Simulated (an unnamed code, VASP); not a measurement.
**Hf31AlO64 in two plane-wave programs**

Wanted: the spread between two codes on one cell, functional and k mesh. The cell is taken from a series of runs on this material, whose earlier steps may have relaxed, scaled, displaced or heated it; both programs get it as it stands.

Program: the unnamed code. Level of theory: plane waves, with VASP 6.6.1 beside it; PBE0 form with 40 % exact exchange. Results are calculated unless marked as measured.

## 1. The starting structure

The cell holds 96 atoms: 31 Hf, 64 O and 1 Al. Its edges and angles: a = 10.192 Å, b = 10.355 Å, c = 10.542 Å, α = 90.0°, β = 99.6°, γ = 90.0°. It derives from HfO2 (HfO2 (P2_1/c)). Nearest the centre at fractional (0.536, 0.669, 0.670): O92 at 0.25 Å, Hf15 at 2.08 Å, Hf29 at 2.21 Å, Al96 at 2.30 Å, O62 at 2.50 Å, O89 at 2.68 Å, O61 at 2.71 Å, O87 at 2.76 Å.

## 2. The unnamed code: single point, PBE0 form with 40 % exact exchange

The unnamed code runs on its PAW soft_1 files.

A single point takes one fixed geometry, so differences don't come from the geometry; what else differs is listed under the comparison.

Input file input.yaml:

```yaml
crystal:
  checkpoint: "../q0_M1.hrelax.run"
  host: checkpoint
basis:
  ecutwfc: 420
  xc_grid: 2
hamiltonian:
  xc: { preset: pbe0, exx: 0.4 }
  pseudopotentials: { kind: paw, paw: { folder: soft_1 } }
kpoints:
  mp_grid: { grid: [1, 1, 1] }
magnetization:
  spin_polarized: true
  initial_magnetization: 1
  spin_locking: { lock_magnetization: hard }
scf:
  occupations: { method: fixed }
  max_iter: 100
output:
  forces: true
  charged_corrections:
    epsilon: [[5.04, 0.0, 0.14], [0.0, 5.07, 0.0], [0.14, 0.0, 4.75]]
    static_epsilon: [[20.65, 0.0, 1.35], [0.0, 18.84, 0.0], [1.35, 0.0, 15.26]]
    defect_position: [0.535647, 0.668732, 0.670391]
  eigenvalues: true
  eigenstates: { localisation: true }
  efg: {}
checkpoint:
  read: "../q0_M1.hrelax.run"
  write: "../q0_M1.hyb2.run"
  compress: false
  write_wavefunctions: true
  write_every: 100000
```

Command:

```bash
$ dft run input.yaml --threads 32 --pin off --max-ram 84787MiB --backend cuda --events-out ev --progress --plain --runs-dir out --max-vram 78GiB
```

Numbers of over 12 decimals in the logs are rounded to 6 here.

The program printed:

```text
Warning: checkpoint.read: hamiltonian.xc differs: saved {"exchange":"pbe","correlation":"pbe","exx":{"coeff":0.202,"omega":null}}, current {"exchange":"pbe","correlation":"pbe","exx":{"coeff":0.4,"omega":null}}; the SCF iterates under this deck's functional from the saved state
Warning: checkpoint.read: where the exact-exchange loop starts from the saved orbitals it accepts no state on its first cycle, because this run solves another Hamiltonian than the state is shown to have been converged in: a small first step does not show that the loop stands at its own fixed point
crystal.checkpoint: the structure is that of <dir>, a `relax` run, at its step 12: its result, under {"exchange":"pbe","correlation":"pbe","exx":{"coeff":0.202,"omega":null}} at a charge of 0 e; 96 atoms read, 0 with a starting moment; this deck's functional is {"exchange":"pbe","correlation":"pbe","exx":{"coeff":0.4,"omega":null}}; crystal.structure_sha256 for this input is
Hf: output.efg is read without spin–orbit coupling, which moves field gradients at and beside such atoms by some per cent and up to a factor of two; PAW files take it under magnetization.noncollinear and magnetization.spin_orbit
Engine: dft, aarch64-unknown-linux-gnu
Pseudopotentials: kind: paw
Pseudopotential: Hf, paw, valence charge 26, recommended cutoff 420 eV (normal), soft_1/Hf.paw
Pseudopotential: O, paw, valence charge 6, recommended cutoff 420 eV (normal), soft_1/O.paw
Pseudopotential: Al, paw, valence charge 3, recommended cutoff 420 eV (normal), soft_1/Al.paw
Functional definition: unnamed
  parameter a_1 = 0.4
  exchange = (1 - a_1)*pbe_x + a_1*exact_x
  correlation = pbe_c
davidson cushion auto → on  (no smearing: the cushion is to keep the highest requested band from converging to the state above it; pin scf.eigensolver.cushion to override)
[...]
Crystal: 96 atoms, lattice volume = 1096.995 Å³
Basis set: ecut = 420 eV, 21487 PW (Γ), exchange–correlation on 144×144×144 points (8 copies of the dense FFT grid, shifted against one another)
Bands: 717, of which v1, the nominal top of the filled ones, is band 597 counted from 1 (596 counted from 0)
Symmetry: 1 space group operations
Space group: P1 (ITA 1), of the structure as read, at distance tolerance 1.0e-4 Å
Magnetic group: BNS 1.1 (UNI 1), of the structure as read, at distance tolerance 1.0e-4 Å
k-points: 1
Non-local potential: Hf, projectors of the file, l = 0: 3, l = 1: 2, l = 2: 2, l = 3: 3
Non-local potential: O, projectors of the file, l = 0: 2, l = 1: 2, l = 2: 1
Non-local potential: Al, projectors of the file, l = 0: 2, l = 1: 2, l = 2: 1
PAW form: soft (Blöchl's): semilocal exchange-correlation on the pseudo side does not see the compensation charge
PAW frozen core: Hf, regenerated for the run's functional, and the local potential with it (the file was generated under x = pbe(κ = 0.804, μ = 0.219515), c = pbe(β = 0.066725))
PAW frozen core: O, regenerated for the run's functional, and the local potential with it (the file was generated under x = pbe(κ = 0.804, μ = 0.219515), c = pbe(β = 0.066725))
PAW frozen core: Al, regenerated for the run's functional, and the local potential with it (the file was generated under x = pbe(κ = 0.804, μ = 0.219515), c = pbe(β = 0.066725))
PAW one-centre angular grid: Hf, 590 points (default); XC on 64 Gauss nodes
PAW one-centre angular grid: O, 110 points (default); XC on 64 Gauss nodes
PAW one-centre angular grid: Al, 110 points (default); XC on 64 Gauss nodes
Initial density: read from a saved state, or passed on in memory by an earlier SCF of this step, an earlier step, the calling program or the single point that the run made first
Starting moments: Σ|m| = 1 μB on 96 of 96 sites; this step starts from the density that it was given
Initial wavefunctions: those read from a saved state, or passed on in memory by an earlier step or the calling program
[...]
Functional: x = 0.6 pbe(κ = 0.804, μ = 0.219515) + 0.4 exact, c = pbe(β = 0.066725)
[...]
hybrid outer 1: dexx = +7.883e-1 eV, tail = 2.21e-2 eV
[...]
hybrid outer 2: dexx = +3.545e-4 eV, tail = 1.09e-5 eV, Δε = 6.72e-3 eV (about 6.47e-4 eV left of the loop's levels), ΔF = 1.26e-2 eV/Å (tail 4.63e-3)
[...]
SCF 3 converged in 10 iterations: F = -524318.360329 eV  dr2 = 1.02e-10
[...]
hybrid outer 3: dexx = +3.874e-5 eV, tail = 1.20e-6 eV, Δε = 6.53e-4 eV (about 1.99e-4 eV left of the loop's levels), ΔF = 2.24e-3 eV/Å (tail 2.24e-3)
[...]
SCF iter   4: F=—  HF=-524318.360330 eV  |Δ(HF+E_count)|=  6.98e-10  Δρ=1.37e-6 (↑1.94e-7 ↓1.37e-6)  dr2=3.34e-8  dr2_m=5.94e-9  M=1.000 μB ∫|m|=1.157 μB sched 1.00e-12)  Hψ=3165
SCF iter   5: F=—  HF=-524318.360330 eV  |Δ(HF+E_count)|=  4.66e-10  Δρ=8.45e-8 (↑8.45e-8 ↓8.28e-8)  dr2=2.79e-8  dr2_m=4.06e-11  M=1.000 μB ∫|m|=1.157 μB sched 1.00e-12)  Hψ=3166
SCF iter   6: F=—  HF=-524318.360330 eV  |Δ(HF+E_count)|=   5.40e-8  Δρ=1.33e-6 (↑1.18e-7 ↓1.33e-6)  dr2=3.00e-8  dr2_m=5.19e-9  M=1.000 μB ∫|m|=1.157 μB sched 1.00e-12)  Hψ=3279
SCF iter   7: F=—  HF=-524318.360330 eV  |Δ(HF+E_count)|=  1.16e-10  Δρ=4.36e-8 (↑4.36e-8 ↓4.05e-8)  dr2=2.35e-8  dr2_m=8.87e-12  M=1.000 μB ∫|m|=1.157 μB sched 1.00e-12)  Hψ=3166
[...]
SCF iter  13: F=—  HF=-524318.360330 eV  |Δ(HF+E_count)|=   1.34e-8  Δρ=3.02e-6 (↑9.41e-8 ↓3.02e-6)  dr2=2.99e-8  dr2_m=2.41e-8  M=1.000 μB ∫|m|=1.157 μB sched 1.00e-12)  Hψ=3346
SCF iter  14: F=—  HF=-524318.360330 eV  |Δ(HF+E_count)|=   3.84e-9  Δρ=8.31e-7 (↑2.84e-8 ↓8.31e-7)  dr2=2.29e-9  dr2_m=1.79e-9  M=1.000 μB ∫|m|=1.157 μB sched 1.00e-12)  Hψ=3168
SCF iter  15: F=-524318.360330 eV  HF=-524318.360330 eV  |Δ(HF+E_count)|=  2.33e-10  Δρ=1.11e-7 (↑1.95e-8 ↓1.11e-7)  dr2=5.75e-11  dr2_m=3.00e-11  M=1.000 μB ∫|m|=1.157 μB sched 1.00e-12)  Hψ=3165
SCF 4 converged in 15 iterations: F = -524318.360330 eV  dr2 = 5.75e-11
[...]
hybrid outer 4: dexx = +4.615e-6 eV, tail = 8.14e-8 eV, Δε = 2.50e-4 eV (about 9.39e-5 eV left of the loop's levels), ΔF = 6.63e-4 eV/Å (tail 6.01e-4)
this state was not tested for a lower state beside it, because the functional holds exact exchange (a hybrid, or Hartree-Fock), whose exchange loop this test does not read (fock_operator); the stability check (scf.self_checks: high) cannot read this state: a pseudopotential is PAW: the check reads norm-conserving sets alone
hybrid SCF converged: 4 outer / 39 inner (+0 warm-up), last move |dexx| = 4.61e-6 eV, tail = 8.14e-8 eV
Magnetization: 1.0000 μB (597.0000 up, 596.0000 down)
Absolute magnetization: 1.1580 μB (∫|ρ↑−ρ↓|, with the PAW one-centre terms)
Spin contamination: 0.0054 ħ² per cell (⟨S²⟩ above its minimum at these occupations)
Per-site moments (μB) at R_I (Å): [(-2.690349273016688e-7, 0.841413), (-0.000302485, 0.838031), (-1.2363921642005195e-6, 0.842958), (-3.6703359696941958e-6, 0.844206), (2.3382969668175172e-5, 0.884371), (4.1170264393889114e-5, 0.880339), (-1.8885454617095593e-5, 0.877964), (-3.3479425598724546e-5, 0.881761), (3.428449356327364e
Free energy (F): -524318.360330 eV
Frozen-core exchange: fock
Harris-Foulkes:  -524318.360330 eV  (|F-HF|=0.00e0)
Internal energy: -524318.360330 eV  (E = F + TS)
E sigma→0 (E₀):  -524318.360330 eV
Fermi energy:    10.489426 (↑ 10.487483, ↓ 10.489426) eV
--- Per-component energies (eV) ---
  E_band       = -7082.199229
  E_kinetic    = 23346.274412
  E_local      = -232334.505307  (includes V_loc(G=0)·N_el)
  E_nonlocal   = 4555.269510
  E_hartree    = 110341.360527
  E_xc         = -8106.616293
  E_vxc        = -8693.253835  (∫ρ·V_xc dr)
  E_exx        = -8552.334679  (= α·E_x^exact, valence–valence)
  E_paw        = -245102.946876  (= ΣΔE_a)
  E_vpaw       = 2465.914516  (= ΣTr[D̂ρ^β])
  E_aug_tail   = 0.050869  (compensation charges beyond the density's cutoff)
  E_ewald      = -168515.738070
  E_core_change = 50.825577  (= ΣΔE_core)
  E_smearing   = -0.000000  (= −TS)
  E_closure    = 0.000001  (closes the sum)
  Σ components = -524318.360330   (vs F -524318.360330, Δ=0.00e0)
--- Forces (eV/Å), atoms counted from 1 ---
  atom   1  Hf    -0.09299912     0.03151346    -0.07042299
  atom   2  Hf     0.19904456    -0.06628515     0.15997425
  atom   3  Hf     0.10991346    -0.00028798     0.09178853
  atom   4  Hf    -0.09774955    -0.00561955    -0.07069051
  atom   5  O      0.06523764     0.00899659     0.00070974
  atom   6  O     -0.08943456     0.00030404    -0.00758257
  [... 90 more lines of this table ...]
  max |Σ_I F_I| component: 5.26e-5 eV/Å
--- PAW observables at the nuclei: V_zz in 10²¹ V/m², potentials from the cell's mean, atoms counted from 1 ---
  atom   1  Hf V_zz =   +12.899560   η = 0.1156   by run symmetry: allowed
            electrostatic potential = -14186.106740 V   contact ρ = 8645749.081186 e/Å³   contact ρ_s (e/Å³): all electrons +0.003146, valence +0.003106
  atom   2  Hf V_zz =   +14.894215   η = 0.2642   by run symmetry: allowed
            electrostatic potential = -14186.217087 V   contact ρ = 8645751.807319 e/Å³   contact ρ_s (e/Å³): all electrons -0.042178, valence -0.041550
  atom   3  Hf V_zz =   +12.964540   η = 0.1121   by run symmetry: allowed
            electrostatic potential = -14186.144297 V   contact ρ = 8645749.807020 e/Å³   contact ρ_s (e/Å³): all electrons +0.006236, valence +0.006114
  [... 186 more lines of this table ...]
--- Band table (eV) ---
  k-point 0 ↑: bands = ["-54.3529", "-54.1222", "-54.0955", "-54.0873", "-54.0665", "-54.0521", "-54.0507", "-54.0449", "-54.0431", "-54.0401", "-54.0342", "-54.0242", "-54.0227", "-54.0206", "-54.016
  k-point 0 ↓: bands = ["-54.3602", "-54.1224", "-54.0956", "-54.0872", "-54.0668", "-54.0577", "-54.0518", "-54.0451", "-54.0438", "-54.0406", "-54.0342", "-54.0242", "-54.0224", "-54.0206", "-54.016
```

Run time: 36 s. Hardware: 1 × NVIDIA GB200 (shared by up to 2 runs) with 32 threads of Arm Neoverse V2, shared host; peak memory 3 GiB.

In the SCF lines HF is the Harris–Foulkes energy and dr2 the Hartree energy of the density residual, in eV; the loop may stop once dr2 is under the threshold and the program's other checks hold. Hψ counts applications of the Hamiltonian.

## 3. VASP: single point, PBE0 form with 40 % exact exchange

The same cell, functional and mesh now go to VASP, with its own data sets.

Lines of VASP's logs that name or quote its potential files are left out.

The run reads the wave functions of an earlier VASP run, which isn't shown here.

Input file INCAR:

```
SYSTEM = Hf31AlO64
PREC = Accurate
ENCUT = 520
EDIFF = 1E-06
NELM = 100
ISMEAR = 0
SIGMA = 0.01
LREAL = Auto
ALGO = Normal
LHFCALC = .TRUE.
AEXX = 0.4
GGA = PE
LASPH = .TRUE.
NBANDS = 415
ISPIN = 2
MAGMOM = -0 -0 -0 -0 -0 -0 -0 -0 -0 0 -0 -0 0 -0 -0 -0 -0 0 -0 -0 -0 0 0 -0 -0 -0 -0 0 -0 0 -0 0 0 -0 -0 0 0 0 0 0 0 0 -0 0 0.03 -0 0 -0 0 0 0 0 0 -0 0 -0 0.01 0 -0 0 0.02 0 0 -0 -0 -0 0 0 0 0 0 -0 0 -0 0 0 0 0 0 -0 0 -0 -0 0 -0 0 0.01 -0 0 0.01 0.01 0.8 0 0 0.03 -0
LMAXMIX = 4
PRECFOCK = Fast
LORBIT = 11
LWAVE = .FALSE.
LCHARG = .FALSE.
ISIF = 2
NUPDOWN = 1
```

Input file POSCAR:

```
Hf31AlO64
1.0
   10.1921257932      0.0000000000     -0.0032999275
    0.0000000000     10.3550596564      0.0000000000
   -1.7563578074      0.0000000000     10.3946748381
Hf O Al
31 64 1
Direct
    0.1377300000      0.2290200000      0.3540600000
    0.3619900000      0.4781200000      0.3959600000
[... 3 atom lines left out ...]
    0.3615700000      0.4792500000      0.8956500000
    0.3631500000      0.2721700000      0.6451800000
[... 1 atom line left out ...]
    0.1385800000      0.7282900000      0.3539700000
    0.3614500000      0.9779500000      0.3958200000
[... 2 atom lines left out ...]
    0.1380000000      0.7300100000      0.8543600000
    0.3644400000      0.9786900000      0.8946500000
    0.3578000000      0.7716800000      0.6447800000
    0.1378800000      0.5207700000      0.6038800000
[... 4 atom lines left out ...]
    0.6379400000      0.2318000000      0.8529400000
    0.8595200000      0.4835800000      0.8930400000
[... 1 atom line left out ...]
    0.6396800000      0.0208200000      0.6044300000
    0.6369400000      0.7251600000      0.3597500000
[... 2 atom lines left out ...]
    0.6377900000      0.5197400000      0.1063400000
    0.6449400000      0.7291400000      0.8605700000
    0.8631300000      0.9808200000      0.8959900000
    0.8590700000      0.7654600000      0.6487500000
    0.2253400000      0.3711200000      0.4902700000
[... 5 atom lines left out ...]
    0.4636700000      0.3307900000      0.3276700000
[... 4 atom lines left out ...]
    0.2236900000      0.3798600000      0.7396900000
[... 1 atom line left out ...]
    0.4694300000      0.4168600000      0.5782100000
    0.4636200000      0.3319600000      0.8279600000
[... 1 atom line left out ...]
    0.2247500000      0.8706900000      0.4909200000
    0.2765000000      0.6203500000      0.2602900000
    0.2773800000      0.6290100000      0.0102000000
[... 3 atom lines left out ...]
    0.4643800000      0.8307700000      0.3284800000
[... 2 atom lines left out ...]
    0.2788000000      0.6218300000      0.7591500000
    0.2762200000      0.6285800000      0.5100000000
    0.2261700000      0.8786800000      0.7384100000
[... 1 atom line left out ...]
    0.4702200000      0.9076800000      0.5764700000
    0.4676100000      0.8310400000      0.8225600000
[... 1 atom line left out ...]
    0.7177700000      0.3703900000      0.4887300000
[... 7 atom lines left out ...]
    0.7232800000      0.3722700000      0.9873800000
[... 2 atom lines left out ...]
    0.7213800000      0.3958500000      0.7297900000
[... 4 atom lines left out ...]
    0.7252300000      0.8667200000      0.4914600000
[... 1 atom line left out ...]
    0.7743300000      0.6284500000      0.0186500000
[... 4 atom lines left out ...]
    0.5363700000      0.5773800000      0.4249300000
    0.7262800000      0.8714400000      0.9916500000
    0.7906800000      0.6397000000      0.7800900000
    0.7674400000      0.6176100000      0.5234100000
    0.7227500000      0.8810500000      0.7408900000
    0.5431800000      0.6461600000      0.6687800000
[... 1 atom line left out ...]
    0.9694900000      0.8385100000      0.8279200000
    0.5353300000      0.5833500000      0.9194700000
    0.6303900000      0.4983000000      0.5792600000
```

Input file KPOINTS:

```
Automatic mesh
0
Gamma
1 1 1
0 0 0
```

PAW data sets: Hf_pv, O and Al (PBE family, release 64).

Command:

```bash
$ export OMP_NUM_THREADS=4
$ mpirun -np 1 vasp_gam
```

The program printed:

```text
[banner, memory and clock lines left out]
running    1 mpi-ranks, on    1 nodes
[...]
Offloading initialized ...    1 GPUs detected
[...]
LDA part: xc-table for (Slater+PW92), standard interpolation
 found WAVECAR, reading the header
 POSCAR, INCAR and KPOINTS ok, starting setup
[...]
reading WAVECAR
 the WAVECAR file was read successfully
 initial charge from wavefunction
 entering main loop
       N       E                     dE             d eps       ncg     rms          rms(c)
DAV:   1    -0.138417542025E+04   -0.13842E+04   -0.57376E+01  1712   0.151E+01    0.222E+01
DAV:   2    -0.138558050976E+04   -0.14051E+01   -0.54332E+00  1833   0.409E+00    0.183E+01
DAV:   3    -0.138504762723E+04    0.53288E+00   -0.14363E+00  1737   0.239E+00    0.134E+01
DAV:   4    -0.138499604440E+04    0.51583E-01   -0.61704E-01  1786   0.135E+00    0.106E+01
[...]
DAV:  25    -0.138495686685E+04   -0.15129E-05   -0.23248E-06  1210   0.246E-03    0.771E-03
DAV:  26    -0.138495686801E+04   -0.11649E-05   -0.18111E-06  1154   0.218E-03    0.677E-03
DAV:  27    -0.138495686891E+04   -0.89775E-06   -0.14105E-06  1090   0.193E-03
   1 F= -.13849569E+04 E0= -.13849569E+04  d E =-.526784E-17  mag=     1.0000
```

Hardware: 1 × NVIDIA H100 80GB HBM3 (shared with other runs) with 1 MPI rank × 4 threads of AMD EPYC 7R13 (Zen 3), shared host.

OUTCAR, selected parts (step 3):

```text
  FREE ENERGIE OF THE ION-ELECTRON SYSTEM (eV)
  ---------------------------------------------------
  free  energy   TOTEN  =     -1384.9568689114 eV

  energy  without entropy=    -1384.9568689114  energy(sigma->0) =    -1384.95686891

 magnetization (x)
# of ion       s       p       d       tot
------------------------------------------
    1        0.000   0.000  -0.000   0.000
    2       -0.000  -0.000  -0.001  -0.001
    3        0.000   0.000  -0.000   0.000
    4        0.000  -0.000  -0.000  -0.000
    5       -0.000  -0.000  -0.000  -0.000
    6       -0.000  -0.000  -0.001  -0.001
    7       -0.000   0.000  -0.001  -0.001
    8       -0.000  -0.000  -0.000  -0.000
    9       -0.000  -0.000  -0.000  -0.000
   10       -0.000   0.000   0.000   0.000
   11       -0.000  -0.000  -0.000  -0.000
   12       -0.000   0.000  -0.000  -0.000
   13       -0.000   0.000  -0.000   0.000
[...]
--------------------------------------------------
tot          0.013   0.824  -0.026   0.812
```

The run ends at a pressure of -7.21 GPa, with forces up to 0.49 eV/Å.

## 4. Comparison

Known differences besides the potentials themselves: exact exchange at q = 0 is treated differently, which shows on coarse meshes; VASP keeps PBE cores, the unnamed code makes them for the functional; fixed occupations in the unnamed code, narrow Gaussian smearing in VASP; the data sets hold 1193 valence electrons in the unnamed code (on its PAW soft_1 files) and 697 in VASP; the cutoff is 420 eV in the unnamed code and 520 eV in VASP (PREC = Accurate, projectors in real space); VASP takes a coarser grid for exact exchange (PRECFOCK = Fast); site moments are counted in spheres of each program's own size. Total energies have different zeros and are not compared.

The two programs side by side:

| quantity | unnamed code | VASP | difference |
| --- | --- | --- | --- |
| total moment, fixed by the input (μB) | 1.00 | 1.00 | 0.00 |
| moment on O92 (μB) | 0.80 | 0.74 | +0.07 |

Forces on 8 of the 96 atoms, those with the largest forces and the largest differences (eV/Å; atoms numbered as in POSCAR):

| atom | unnamed code x, y, z | VASP x, y, z |
| --- | --- | --- |
| Hf2 | 0.199, -0.066, 0.160 | 0.282, -0.129, 0.212 |
| Hf7 | 0.179, 0.047, 0.019 | 0.286, 0.117, 0.078 |
| Hf15 | -0.278, 0.256, 0.006 | -0.295, 0.389, 0.054 |
| Hf29 | 0.107, 0.109, 0.330 | 0.115, 0.045, 0.331 |
| O45 | -0.052, 0.006, -0.108 | -0.298, -0.144, -0.191 |
| O64 | 0.097, 0.015, 0.001 | 0.255, -0.106, -0.109 |
| O75 | 0.093, -0.022, 0.010 | 0.260, -0.121, 0.091 |
| Al96 | -0.017, -0.336, -0.286 | -0.014, -0.323, -0.266 |

The forces differ by 61 meV/Å r.m.s., which is 50.0 % of the r.m.s. force of 0.123 eV/Å (both taken over all components).

## 5. Outcome

| Item | Value |
| --- | --- |
| r.m.s. force difference (single point, PBE0 form with 40 % exact exchange) | 61 meV/Å |

**Reading.** The r.m.s. force difference is 61 meV/Å (single point, PBE0 form with 40 % exact exchange), beyond the 12 meV/Å picked in this series as the mark of a large difference. The data sets hold unlike numbers of valence electrons (1193 in the unnamed code and 697 in VASP), so part of the differences may come from the potentials. What causes the difference of the single point, PBE0 form with 40 % exact exchange pair stays open here. How closely two codes agree says nothing of how well the functional describes the real material.

[Lines on the potential files, build, host, timing and source positions are cut from VASP's logs without a mark.]

[Logs are printed without paths, hosts, clocks, repeated set-up lines and the standing remarks that a program may print on its own settings, such as how far it seeks lower states.]

[Hosts, paths, dates, database ids (printed as entryN), source tags and the programs' standing remarks are cut or masked in the printed files.]

[VASP runs that did not converge can be left out without a line of their own.]
